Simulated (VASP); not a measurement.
# Na3Ga (Pmm2) in VASP: relaxation of the atoms with PBEsol

Aim: the relaxation of the atoms of Na3Ga with PBEsol.

Everything below comes from runs of VASP 6.6.1. Logs are shortened: lines on timing, memory, paths and dates and some standing lists are left out, and cuts for length are marked.

**1. The cell of the first run**

Symmetry: Pmm2, No. 25, orthorhombic system. The conventional cell has a = 4.832 Å, b = 4.832 Å, c = 4.832 Å, α = 90.00°, β = 90.00°, γ = 90.00°. Within 4.4 Å of Na (site symmetry mm2) lie 8 Na at 3.31 to 3.52 Å and 4 Ga at 3.31 to 3.52 Å. Na (site symmetry mm2) has 8 Na at 3.31 to 3.52 Å and 4 Ga at 3.42 Å within 4.4 Å. Within 4.5 Å of Na (site symmetry mm2) lie 8 Na at 3.42 Å and 4 Ga at 3.42 Å. Ga (site symmetry mm2) has 12 Na at 3.31 to 3.52 Å within 4.4 Å.

**2. Relaxation of the atoms, PBEsol**

The input, INCAR:

```
PREC = Accurate
ENCUT = 520
EDIFF = 1E-6
ISMEAR = -1
SIGMA = 0.15
LREAL = F
LASPH = T
NELM = 80
ALGO = Normal
ISIF = 2
LWAVE = F
LCHARG = F
GGA = PS
IBRION = 2
NSW = 100
EDIFFG = -0.01
LUSENCCL = F
```

The input, KPOINTS:

```
regular mesh
0
Gamma
  4 4 4
```

The input, POSCAR:

```
Na3Ga
1.0
    4.8319350000      0.0000000000      0.0000000000
    0.0000000000      4.8319350000      0.0000000000
    0.0000000000      0.0000000000      4.8319350000
Na Ga
3 1
Selective dynamics
Direct
    0.5310430000      0.0000000000      0.5000000000  T T T
    0.0000000000      0.5000000000      0.5000000000  F F F
    0.5000000000      0.5000000000      0.0000000000  T T T
    0.0000000000      0.0000000000      0.0000000000  T T T
```

Potentials or basis: VASP PAW PBE potentials, release 64 (Na_pv, Ga_d).

Launch:

```bash
$ cat potpaw_PBE.64/Na_pv/POTCAR potpaw_PBE.64/Ga_d/POTCAR > POTCAR
$ mpirun -np 1 vasp_std > vasp.out
```

OUTCAR:

```text
PREC = Accurate
   ENCUT = 520
   EDIFF = 1E-6
   ISMEAR = -1
   LREAL = F
   LASPH = T
   NELM = 80
   ISIF = 2
   GGA = PS
   IBRION = 2
   NSW = 100
   EDIFFG = -0.01

 ion  position               nearest neighbor table
   1  0.531  0.000  0.500-
   2  0.000  0.500  0.500-
   3  0.500  0.500  0.000-
   4  0.000  0.000  0.000-

  LATTYP: Found a simple cubic cell.
 ALAT       =     4.8319350000

  Lattice vectors:

 A1 = (   4.8319350000,   0.0000000000,   0.0000000000)
 A2 = (   0.0000000000,   4.8319350000,   0.0000000000)
 A3 = (   0.0000000000,   0.0000000000,   4.8319350000)

Analysis of symmetry for initial positions (statically):
=====================================================================
 Subroutine PRICEL returns:
 Original cell was already a primitive cell.

 Routine SETGRP: Setting up the symmetry group for a
 simple cubic supercell.

 Subroutine GETGRP returns: Found  4 space group operations
 (whereof  4 operations were pure point group operations)
 out of a pool of 48 trial point group operations.

The static configuration has the point symmetry C_2v.

Analysis of symmetry for dynamics (positions and initial velocities):
=====================================================================
 Subroutine PRICEL returns:
 Original cell was already a primitive cell.

 Routine SETGRP: Setting up the symmetry group for a
 simple cubic supercell.

 Subroutine GETGRP returns: Found  4 space group operations
 (whereof  4 operations were pure point group operations)
 out of a pool of 48 trial point group operations.

The dynamic configuration has the point symmetry C_2v.

Analysis of constrained symmetry for selective dynamics:
=====================================================================
 Subroutine PRICEL returns:
 Original cell was already a primitive cell.

 Routine SETGRP: Setting up the symmetry group for a
 simple cubic supercell.

 Subroutine GETGRP returns: Found  4 space group operations
 (whereof  4 operations were pure point group operations)
 out of a pool of 48 trial point group operations.

The constrained configuration has the point symmetry C_2v.

 Subroutine INISYM returns: Found  4 space group operations
[... 104 lines left out ...]
   NSW    =    100    number of steps for IOM
   IBRION =      2    ionic relax: 0-MD 1-quasi-New 2-CG
   NFREE  =      1    steps in history (QN), initial steepest desc. (CG)
   ISIF   =      2    stress and relaxation
   ISYM   =      2    0-nonsym 1-usesym 2-fastsym
   POTIM  = 0.5000    time-step for ionic-motion
   TEBEG  =    0.0;   TEEND  =   0.0 temperature during run
   PSTRESS=    0.0 pullay stress
   NELECT =      34.0000    total number of electrons
   NUPDOWN=      -1.0000    fix difference up-down
   EMIN   =  10.00;   EMAX   =-10.00  energy-range for DOS
   EFERMI =   0.00;   METHOD = LEGACY
   ISMEAR =    -1;   SIGMA  =   0.15  broadening in eV -4-tet -1-fermi 0-gaus
   EFERMI_NEDOS =   21; number of points for ismear=-14 and -15
   IALGO  =     38    algorithm
   IMIX   =      4    mixing-type and parameters
     AMIX     =   0.40;   BMIX     =  1.00
     AMIX_MAG =   1.60;   BMIX_MAG =  1.00
  volume/ion in A,a.u.               =      28.20       190.33
  Fermi-wavevector in a.u.,A,eV,Ry     =   1.097607  2.074176 16.391487  1.204740
  Thomas-Fermi vector in A             =   2.233970
   LORBIT       =      0    0 simple, 1 ext, 2 COOP (PROOUT), +10 PAW based schemes
   GGA     = PS    functional components
   LHFCALC =     F    Hartree Fock is set to
   AEXX    =    0.0000 exact exchange contribution
   IVDW    =     0    specifies the selected vdW correction
   LEPSILON=     F    determine dielectric tensor
   LRPA    =     F    only Hartree local field effects (RPA)
 conjugate gradient relaxation of ions
 non-spin polarized calculation
  energy-cutoff  :      520.00
  volume of cell :      112.81
 maximum number of plane-waves:      3060
   NGX = 17   NGY = 17   NGZ = 17

--------------------------------------- Ionic step        1  -------------------------------------------

 number of electron      33.9999944 magnetization

 Free energy of the ion-electron system (eV)
  ---------------------------------------------------
  ext. energy  EPLUGINS =         0.00000000
  ---------------------------------------------------
  free energy    TOTEN  =        -7.38139031 eV

  energy without entropy =       -7.22987211  energy(sigma->0) =       -7.30563121

------------------------ aborting loop because EDIFF is reached ----------------------------------------

  FORCE on cell =-STRESS in cart. coord.  units (eV):
  Direction    XX          YY          ZZ          XY          YZ          ZX
  --------------------------------------------------------------------------------------
  -------------------------------------------------------------------------------------
  Total       -0.3089608     -0.3147260     -0.3067917      0.0000000      0.0000000      0.0000000
  in kB       -4.3878396     -4.4697168     -4.3570335      0.0000000      0.0000000      0.0000000
  external PRESSURE =      -4.4048633 kB  Pullay stress =       0.0000000 kB
[... 291 lines left out ...]
--------------------------------------- Ionic step        9  -------------------------------------------

 number of electron      33.9999942 magnetization

 Free energy of the ion-electron system (eV)
  ---------------------------------------------------
  ext. energy  EPLUGINS =         0.00000000
  ---------------------------------------------------
  free energy    TOTEN  =        -7.39234754 eV

  energy without entropy =       -7.24068608  energy(sigma->0) =       -7.31651681

 E-fermi :   1.1579     XC(G=0):  -7.7475

 val. band max:        1.0556749084   @ k =   0.0000   0.0000   0.0000
 cond. band min:       1.2729293316   @ k =   0.2500   0.5000   0.5000
 fundamental gap:      0.2172544232
 Fermi energy:         1.1579004687

 k-point     1 :       0.0000    0.0000    0.0000
  band No.  band energies     occupation
      1     -23.1820      2.00000
      2     -23.1815      2.00000
      3     -23.1814      2.00000
      4     -23.1080      2.00000
      5     -23.1080      2.00000
      6     -23.1076      2.00000
[... 565 lines left out ...]
     20       4.1357      0.00000
     21       4.1358      0.00000

 [... further k-points ...]

------------------------ aborting loop because EDIFF is reached ----------------------------------------

  FORCE on cell =-STRESS in cart. coord.  units (eV):
  Direction    XX          YY          ZZ          XY          YZ          ZX
  --------------------------------------------------------------------------------------
  -------------------------------------------------------------------------------------
  Total       -0.3545749     -0.3535262     -0.3538273      0.0000000      0.0000000      0.0000000
  in kB       -5.0356479     -5.0207536     -5.0250295      0.0000000      0.0000000      0.0000000
  external PRESSURE =      -5.0271437 kB  Pullay stress =       0.0000000 kB
[... 19 lines left out ...]
  FREE ENERGIE OF THE ION-ELECTRON SYSTEM (eV)
  ---------------------------------------------------
  free  energy   TOTEN  =        -7.3923475431 eV

  energy  without entropy=       -7.2406860813  energy(sigma->0) =       -7.31651681

 reached required accuracy - stopping structural energy minimisation
```

Wall time 4.1 min (1 × NVIDIA H100 80GB with 1 thread of AMD EPYC 7R13 (Zen 3), shared host); peak memory 1.3 GiB.

Results:

```yaml
Free_energy: -7.3923 eV
Energy_gained_by_relaxing: 2.7 meV/atom
Ionic_steps: 9
Pressure_after_relaxing: -0.5 GPa
Band_gap_on_the_k_mesh: zero (bands 17 and 18 overlap by 1.91 eV)
```

Step by step:
| step | energy change (eV) | largest force on free atoms (eV/Å) | pressure (GPa) |
| --- | --- | --- | --- |
| 1 | 0.0000 | 0.1469 | -0.44 |
| 2 | -0.0012 | 0.1374 | -0.44 |
| 3 | -0.0043 | 0.1144 | -0.47 |
| 4 | -0.0084 | 0.0646 | -0.46 |
| 5 | -0.0084 | 0.0667 | -0.51 |
| 6 | -0.0098 | 0.0327 | -0.46 |
| 7 | -0.0102 | 0.0272 | -0.48 |
| 8 | -0.0106 | 0.0216 | -0.49 |
| 9 | -0.0110 | 0.0094 | -0.50 |

Final structure:
```yaml
crystal:
  lattice:
    - [4.83193, 0.00000, 0.00000]
    - [0.00000, 4.83193, 0.00000]
    - [0.00000, 0.00000, 4.83193]
  atoms:
    - { symbol: Na, position: [0.50172, 0.00000, 0.50000] }
    - { symbol: Na, position: [0.00000, 0.50000, 0.50000] }
    - { symbol: Na, position: [0.50174, 0.50000, 0.00000] }
    - { symbol: Ga, position: [0.00340, 0.00000, 0.00000] }
```

Caveat: the PAW data sets were made with another functional, which shifts forces and pressure a little.
